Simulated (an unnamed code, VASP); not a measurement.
# GaN (P6_3mc) in two plane-wave programs, part 2 of 2

Aim: how closely do two programs agree when they are given the same cell, functional and k mesh? The cell is taken from a series of runs on this material, whose earlier steps may have relaxed, scaled, displaced or heated it; both programs get it as it stands.

VASP 6.6.1 and the unnamed code.

So far: Set-up; the unnamed code: single point, PBEsol.

### 3. VASP: single point, PBEsol

Level of this step: PBEsol; plane waves and PAW (Ga_d, N) (VASP).

The same cell, functional and mesh now go to VASP, with its own data sets.

Lines of VASP's logs that name or quote its potential files are left out.

INCAR reads:

```
SYSTEM = GaN
PREC = Accurate
ENCUT = 520
EDIFF = 1E-06
NELM = 120
ISMEAR = 0
SIGMA = 0.01
LREAL = .FALSE.
ALGO = Normal
GGA = PS
NBANDS = 24
LORBIT = 11
LWAVE = .FALSE.
LCHARG = .FALSE.
ISIF = 2
ISYM = 2
LASPH = .TRUE.
GGA_COMPAT = .FALSE.
EFERMI = MIDGAP
KPAR = 8
```

POSCAR reads:

```
GaN
1.0
    3.1828619095     -0.0000000029      0.0000000000
   -1.5914309523      2.7564392718      0.0000000000
    0.0000000000      0.0000000000      5.1854621300
Ga N
2 2
Direct
    0.6666566667      0.3333233333      0.4991800000
    0.3333233333      0.6666566667      0.9991800000
    0.6666566667      0.3333233333      0.8758200000
    0.3333233333      0.6666566667      0.3758200000
```

KPOINTS reads:

```
Points of the shifted mesh
144
Reciprocal
 0.0833333333  0.0833333333  0.1250000000 1
 0.0833333333  0.0833333333  0.3750000000 1
 0.0833333333  0.0833333333  0.6250000000 1
 0.0833333333  0.0833333333  0.8750000000 1
 0.0833333333  0.2500000000  0.1250000000 1
 0.0833333333  0.2500000000  0.3750000000 1
 0.0833333333  0.2500000000  0.6250000000 1
 0.0833333333  0.2500000000  0.8750000000 1
 0.0833333333  0.4166666667  0.1250000000 1
 0.0833333333  0.4166666667  0.3750000000 1
 0.0833333333  0.4166666667  0.6250000000 1
 0.0833333333  0.4166666667  0.8750000000 1
 0.0833333333  0.5833333333  0.1250000000 1
 0.0833333333  0.5833333333  0.3750000000 1
 0.0833333333  0.5833333333  0.6250000000 1
 0.0833333333  0.5833333333  0.8750000000 1
 0.0833333333  0.7500000000  0.1250000000 1
 0.0833333333  0.7500000000  0.3750000000 1
 0.0833333333  0.7500000000  0.6250000000 1
 0.0833333333  0.7500000000  0.8750000000 1
 0.0833333333  0.9166666667  0.1250000000 1
 0.0833333333  0.9166666667  0.3750000000 1
 0.0833333333  0.9166666667  0.6250000000 1
 0.0833333333  0.9166666667  0.8750000000 1
 0.2500000000  0.0833333333  0.1250000000 1
 0.2500000000  0.0833333333  0.3750000000 1
 0.2500000000  0.0833333333  0.6250000000 1
 0.2500000000  0.0833333333  0.8750000000 1
 0.2500000000  0.2500000000  0.1250000000 1
 0.2500000000  0.2500000000  0.3750000000 1
 0.2500000000  0.2500000000  0.6250000000 1
 0.2500000000  0.2500000000  0.8750000000 1
 0.2500000000  0.4166666667  0.1250000000 1
 0.2500000000  0.4166666667  0.3750000000 1
 0.2500000000  0.4166666667  0.6250000000 1
 0.2500000000  0.4166666667  0.8750000000 1
 0.2500000000  0.5833333333  0.1250000000 1
 0.2500000000  0.5833333333  0.3750000000 1
 0.2500000000  0.5833333333  0.6250000000 1
 0.2500000000  0.5833333333  0.8750000000 1
 0.2500000000  0.7500000000  0.1250000000 1
 0.2500000000  0.7500000000  0.3750000000 1
 0.2500000000  0.7500000000  0.6250000000 1
 0.2500000000  0.7500000000  0.8750000000 1
 0.2500000000  0.9166666667  0.1250000000 1
 0.2500000000  0.9166666667  0.3750000000 1
 0.2500000000  0.9166666667  0.6250000000 1
 0.2500000000  0.9166666667  0.8750000000 1
 0.4166666667  0.0833333333  0.1250000000 1
 0.4166666667  0.0833333333  0.3750000000 1
 0.4166666667  0.0833333333  0.6250000000 1
 0.4166666667  0.0833333333  0.8750000000 1
 0.4166666667  0.2500000000  0.1250000000 1
 0.4166666667  0.2500000000  0.3750000000 1
 0.4166666667  0.2500000000  0.6250000000 1
 0.4166666667  0.2500000000  0.8750000000 1
 0.4166666667  0.4166666667  0.1250000000 1
 0.4166666667  0.4166666667  0.3750000000 1
 0.4166666667  0.4166666667  0.6250000000 1
 0.4166666667  0.4166666667  0.8750000000 1
 0.4166666667  0.5833333333  0.1250000000 1
 0.4166666667  0.5833333333  0.3750000000 1
 0.4166666667  0.5833333333  0.6250000000 1
 0.4166666667  0.5833333333  0.8750000000 1
 0.4166666667  0.7500000000  0.1250000000 1
 0.4166666667  0.7500000000  0.3750000000 1
 0.4166666667  0.7500000000  0.6250000000 1
 0.4166666667  0.7500000000  0.8750000000 1
 0.4166666667  0.9166666667  0.1250000000 1
 0.4166666667  0.9166666667  0.3750000000 1
 0.4166666667  0.9166666667  0.6250000000 1
 0.4166666667  0.9166666667  0.8750000000 1
 0.5833333333  0.0833333333  0.1250000000 1
 0.5833333333  0.0833333333  0.3750000000 1
 0.5833333333  0.0833333333  0.6250000000 1
 0.5833333333  0.0833333333  0.8750000000 1
 0.5833333333  0.2500000000  0.1250000000 1
 0.5833333333  0.2500000000  0.3750000000 1
 0.5833333333  0.2500000000  0.6250000000 1
 0.5833333333  0.2500000000  0.8750000000 1
 0.5833333333  0.4166666667  0.1250000000 1
 0.5833333333  0.4166666667  0.3750000000 1
 0.5833333333  0.4166666667  0.6250000000 1
 0.5833333333  0.4166666667  0.8750000000 1
 0.5833333333  0.5833333333  0.1250000000 1
 0.5833333333  0.5833333333  0.3750000000 1
 0.5833333333  0.5833333333  0.6250000000 1
 0.5833333333  0.5833333333  0.8750000000 1
 0.5833333333  0.7500000000  0.1250000000 1
 0.5833333333  0.7500000000  0.3750000000 1
 0.5833333333  0.7500000000  0.6250000000 1
 0.5833333333  0.7500000000  0.8750000000 1
 0.5833333333  0.9166666667  0.1250000000 1
 0.5833333333  0.9166666667  0.3750000000 1
 0.5833333333  0.9166666667  0.6250000000 1
 0.5833333333  0.9166666667  0.8750000000 1
 0.7500000000  0.0833333333  0.1250000000 1
 0.7500000000  0.0833333333  0.3750000000 1
 0.7500000000  0.0833333333  0.6250000000 1
 0.7500000000  0.0833333333  0.8750000000 1
 0.7500000000  0.2500000000  0.1250000000 1
 0.7500000000  0.2500000000  0.3750000000 1
 0.7500000000  0.2500000000  0.6250000000 1
 0.7500000000  0.2500000000  0.8750000000 1
 0.7500000000  0.4166666667  0.1250000000 1
 0.7500000000  0.4166666667  0.3750000000 1
 0.7500000000  0.4166666667  0.6250000000 1
 0.7500000000  0.4166666667  0.8750000000 1
 0.7500000000  0.5833333333  0.1250000000 1
 0.7500000000  0.5833333333  0.3750000000 1
 0.7500000000  0.5833333333  0.6250000000 1
 0.7500000000  0.5833333333  0.8750000000 1
 0.7500000000  0.7500000000  0.1250000000 1
 0.7500000000  0.7500000000  0.3750000000 1
 0.7500000000  0.7500000000  0.6250000000 1
 0.7500000000  0.7500000000  0.8750000000 1
 0.7500000000  0.9166666667  0.1250000000 1
 0.7500000000  0.9166666667  0.3750000000 1
 0.7500000000  0.9166666667  0.6250000000 1
 0.7500000000  0.9166666667  0.8750000000 1
 0.9166666667  0.0833333333  0.1250000000 1
 0.9166666667  0.0833333333  0.3750000000 1
 0.9166666667  0.0833333333  0.6250000000 1
 0.9166666667  0.0833333333  0.8750000000 1
 0.9166666667  0.2500000000  0.1250000000 1
 0.9166666667  0.2500000000  0.3750000000 1
 0.9166666667  0.2500000000  0.6250000000 1
 0.9166666667  0.2500000000  0.8750000000 1
 0.9166666667  0.4166666667  0.1250000000 1
 0.9166666667  0.4166666667  0.3750000000 1
 0.9166666667  0.4166666667  0.6250000000 1
 0.9166666667  0.4166666667  0.8750000000 1
 0.9166666667  0.5833333333  0.1250000000 1
 0.9166666667  0.5833333333  0.3750000000 1
 0.9166666667  0.5833333333  0.6250000000 1
 0.9166666667  0.5833333333  0.8750000000 1
 0.9166666667  0.7500000000  0.1250000000 1
 0.9166666667  0.7500000000  0.3750000000 1
 0.9166666667  0.7500000000  0.6250000000 1
 0.9166666667  0.7500000000  0.8750000000 1
 0.9166666667  0.9166666667  0.1250000000 1
 0.9166666667  0.9166666667  0.3750000000 1
 0.9166666667  0.9166666667  0.6250000000 1
 0.9166666667  0.9166666667  0.8750000000 1
```

PAW data sets: Ga_d and N (PBE family, release 64).

Command:

```
$ mpirun -np 8 vasp_std
```

Numbers of over 12 decimals in the logs are rounded to 6 here.

The program printed:

```text
[banner, memory and clock lines left out]
running    8 mpi-ranks, on    1 nodes
 distrk:  each k-point on    1 cores,    8 groups
 distr:  one band on    1 cores,    1 groups

 POSCAR found type information on POSCAR GaN
 POSCAR found :  2 types and       4 ions
|                                                                             |
|           W    W    AA    RRRRR   N    N  II  N    N   GGGG   !!!           |
|           W    W   A  A   R    R  NN   N  II  NN   N  G    G  !!!           |
|           W    W  A    A  R    R  N N  N  II  N N  N  G       !!!           |
|           W WW W  AAAAAA  RRRRR   N  N N  II  N  N N  G  GGG   !            |
|           WW  WW  A    A  R   R   N   NN  II  N   NN  G    G                |
|           W    W  A    A  R    R  N    N  II  N    N   GGGG   !!!           |
|                                                                             |
|     For optimal performance we recommend to set                             |
|       NCORE = 2 up to number-of-cores-per-socket                            |
|     NCORE specifies how many cores store one orbital (NPAR=cpu/NCORE).      |
|     This setting can greatly improve the performance of VASP for DFT.       |
|     The default, NCORE=1 might be grossly inefficient on modern             |
|     multi-core architectures or massively parallel machines. Do your        |
|     Unfortunately you need to use the default for GW and RPA                |
|     calculations (for HF NCORE is supported but not extensively tested      |
|     yet).                                                                   |
|                                                                             |

|                                                                             |
|               ----> ADVICE to this user running VASP <----                  |
|                                                                             |
|     You enforced a specific xc type in the INCAR file but a different       |
|     [... a line on the potential file left out ...]
|     I HOPE YOU KNOW WHAT YOU ARE DOING!                                     |
|                                                                             |

 LDA part: xc-table for (Slater+PW92), standard interpolation
 POSCAR, INCAR and KPOINTS ok, starting setup
 FFT: planning ... GRIDC
 FFT: planning ... GRID_SOFT
 FFT: planning ... GRID
 WAVECAR not read
 entering main loop
       N       E                     dE             d eps       ncg     rms          rms(c)
DAV:   1     0.270489861109E+03    0.27049E+03   -0.18079E+04  7400   0.280E+03
DAV:   2     0.278871534389E+01   -0.26770E+03   -0.25613E+03  7736   0.514E+02
DAV:   3    -0.289204680292E+02   -0.31709E+02   -0.31441E+02  8280   0.143E+02
DAV:   4    -0.298947267282E+02   -0.97426E+00   -0.97244E+00  8760   0.281E+01
DAV:   5    -0.299123229632E+02   -0.17596E-01   -0.17589E-01  8288   0.335E+00    0.102E+01
DAV:   6    -0.262485618525E+02    0.36638E+01   -0.11076E+01 12048   0.527E+01    0.307E+00
DAV:   7    -0.263139219528E+02   -0.65360E-01   -0.13965E+00  7488   0.898E+00    0.263E+00
DAV:   8    -0.262911693284E+02    0.22753E-01   -0.22951E-01 11928   0.630E+00    0.960E-01
DAV:   9    -0.262695529928E+02    0.21616E-01   -0.85382E-02 11728   0.478E+00    0.303E-01
DAV:  10    -0.262703146291E+02   -0.76164E-03   -0.45313E-03  8096   0.635E-01    0.814E-02
DAV:  11    -0.262701403287E+02    0.17430E-03   -0.11506E-03 10784   0.613E-01    0.320E-02
DAV:  12    -0.262701515707E+02   -0.11242E-04   -0.12244E-04  7520   0.802E-02    0.341E-02
DAV:  13    -0.262701508540E+02    0.71676E-06   -0.57769E-05 11640   0.835E-02    0.225E-02
DAV:  14    -0.262701495450E+02    0.13090E-05   -0.73176E-06  7312   0.205E-02    0.240E-02
DAV:  15    -0.262701483270E+02    0.12179E-05   -0.14278E-06  5656   0.119E-02    0.156E-02
DAV:  16    -0.262701478375E+02    0.48957E-06   -0.18066E-06  4792   0.970E-03
   1 F= -.26270148E+02 E0= -.26270148E+02  d E =0.000000E+00
```

Parts of OUTCAR (step 3):

```text
ion  position               nearest neighbor table
   1  0.667  0.333  0.499-   4 1.95   4 1.95   4 1.95   3 1.95
   2  0.333  0.667  0.999-   3 1.95   3 1.95   3 1.95   4 1.95
   3  0.667  0.333  0.876-   2 1.95   2 1.95   2 1.95   1 1.95
   4  0.333  0.667  0.376-   1 1.95   1 1.95   1 1.95   2 1.95

  LATTYP: Found a hexagonal cell.
 ALAT       =     3.1828619095
 C/A-ratio  =     1.6291822509

 Subroutine GETGRP returns: Found 12 space group operations
 (whereof  1 operations were pure point group operations)

The static configuration has the point symmetry C_1 .
 The point group associated with its full space group is C_6v.

   k-points           NKPTS =    144   k-points in BZ     NKDIM =    144   number of bands    NBANDS=     24

   dimension x,y,z NGX =    24 NGY =   24 NGZ =   40
   dimension x,y,z NGXF=    48 NGYF=   48 NGZF=   80

   ENCUT  =  520.0 eV  38.22 Ry    6.18 a.u.   5.92  5.92  9.64*2*pi/ulx,y,z

   NELECT =      36.0000    total number of electrons

 k-points in reciprocal lattice and weights: Points of the shifted mesh
   0.08333333  0.08333333  0.12500000       0.007
   0.08333333  0.08333333  0.37500000       0.007
   0.08333333  0.08333333  0.62500000       0.007
   0.08333333  0.08333333  0.87500000       0.007
   0.08333333  0.25000000  0.12500000       0.007
   0.08333333  0.25000000  0.37500000       0.007
   0.08333333  0.25000000  0.62500000       0.007
   0.08333333  0.25000000  0.87500000       0.007
   0.08333333  0.41666667  0.12500000       0.007
[...]
0.91666667  0.91666667  0.62500000       0.007
   0.91666667  0.91666667  0.87500000       0.007

 average (electrostatic) potential at core
       1 -63.2654       2 -63.2654       3 -62.1073       4 -62.1073

 E-fermi :   6.5643

 k-point     1 :       0.0833    0.0833    0.1250
  band No.  band energies     occupation
    ...
     14       2.9677      2.00000
     15       3.4042      2.00000
     16       3.9396      2.00000
     17       4.8872      2.00000
     18       4.9352      2.00000
     19       8.6011      0.00000
     20      10.5793      0.00000
     21      13.6352      0.00000
     22      13.8393      0.00000
     23      15.5898      0.00000
    ...

 k-point     2 :       0.0833    0.0833    0.3750
  band No.  band energies     occupation
    ...
     14       2.1987      2.00000
     15       3.4248      2.00000
     16       4.0309      2.00000
     17       4.2780      2.00000
     18       4.5706      2.00000
     19       9.7015      0.00000
     20      10.5698      0.00000
     21      12.9338      0.00000
     22      13.3869      0.00000
     23      14.9511      0.00000
    ...

 k-point     3 :       0.0833    0.0833    0.6250
  band No.  band energies     occupation
    ...
     14       2.1987      2.00000
     15       3.4248      2.00000
     16       4.0309      2.00000
     17       4.2780      2.00000
     18       4.5706      2.00000
     19       9.7015      0.00000
     20      10.5698      0.00000
     21      12.9338      0.00000
     22      13.3869      0.00000
     23      14.9511      0.00000
    ...

  Total       -0.0767387     -0.0767387     -0.0525114      0.0000000     -0.0000000      0.0000000
  in kB       -2.7025367     -2.7025367     -1.8493144      0.0000000     -0.0000000      0.0000000
  external PRESSURE =      -2.4181293 kB  Pullay stress =       0.0000000 kB

  energy-cutoff  :      520.00
  volume of cell :       45.49
      direct lattice vectors                 reciprocal lattice vectors
     3.182861910 -0.000000003  0.000000000     0.314182654  0.181393439  0.000000000
    -1.591430952  2.756439272  0.000000000     0.000000000  0.362786879  0.000000000
     0.000000000  0.000000000  5.185462130     0.000000000  0.000000000  0.192846843

 POSITION                                       TOTAL-FORCE (eV/Angst)
 -----------------------------------------------------------------------------------
      1.59142      0.91879      2.58848         0.000000      0.000000      0.000217
     -0.00002      1.83760      5.18121        -0.000000     -0.000000      0.000217
      1.59142      0.91879      4.54153         0.000000     -0.000000     -0.000217
     -0.00002      1.83760      1.94880         0.000000      0.000000     -0.000217
 -----------------------------------------------------------------------------------
    total drift:                               -0.000001     -0.000002     -0.000717

  FREE ENERGIE OF THE ION-ELECTRON SYSTEM (eV)
  ---------------------------------------------------
  free  energy   TOTEN  =       -26.2701478375 eV

  energy  without entropy=      -26.2701478375  energy(sigma->0) =      -26.27014784

 total charge
# of ion       s       p       d       tot
------------------------------------------
    1        0.790   0.908  10.183  11.881
    2        0.790   0.908  10.183  11.881
    3        1.217   2.511   0.000   3.728
    4        1.217   2.511   0.000   3.728
--------------------------------------------------
tot          4.015   6.837  20.366  31.217

[... 3 further parts left out ...]
```

The run ends at a pressure of -0.24 GPa, with forces up to 2.2e-4 eV/Å.

### 4. Side by side

Known differences besides the potentials themselves: fixed occupations in the unnamed code, narrow Gaussian smearing in VASP; the cutoff is 500 eV in the unnamed code and 520 eV in VASP; the unnamed code makes its cores anew for this functional, VASP keeps those of its PBE data sets. Total energies have different zeros and are not compared.

The two programs side by side:

| quantity | unnamed code | VASP | difference |
| --- | --- | --- | --- |
| gap on the k mesh (eV) | 2.869 | 2.882 | -0.013 |

A gap on the mesh is an upper bound, since the band edges may lie between its points.

### 5. Summary of results

| Quantity | Value |
| --- | --- |
| difference in gap on the k mesh (single point, PBEsol) | -0.013 eV |

In words: The difference in gap on the k mesh is -0.013 eV (single point, PBEsol), within the 0.08 eV picked in this series as the mark of a large difference. How closely two codes agree says nothing of how well the functional describes the real material.

[Lines on the potential files, build, host, timing and source positions are cut from VASP's logs without a mark.]

[Logs are printed without paths, hosts, clocks, repeated set-up lines and the standing remarks that a program may print on its own settings, such as how far it seeks lower states.]

[Hosts, paths, dates, database ids (printed as entryN), source tags and the programs' standing remarks are cut or masked in the printed files.]

[VASP runs that did not converge can be left out without a line of their own.]
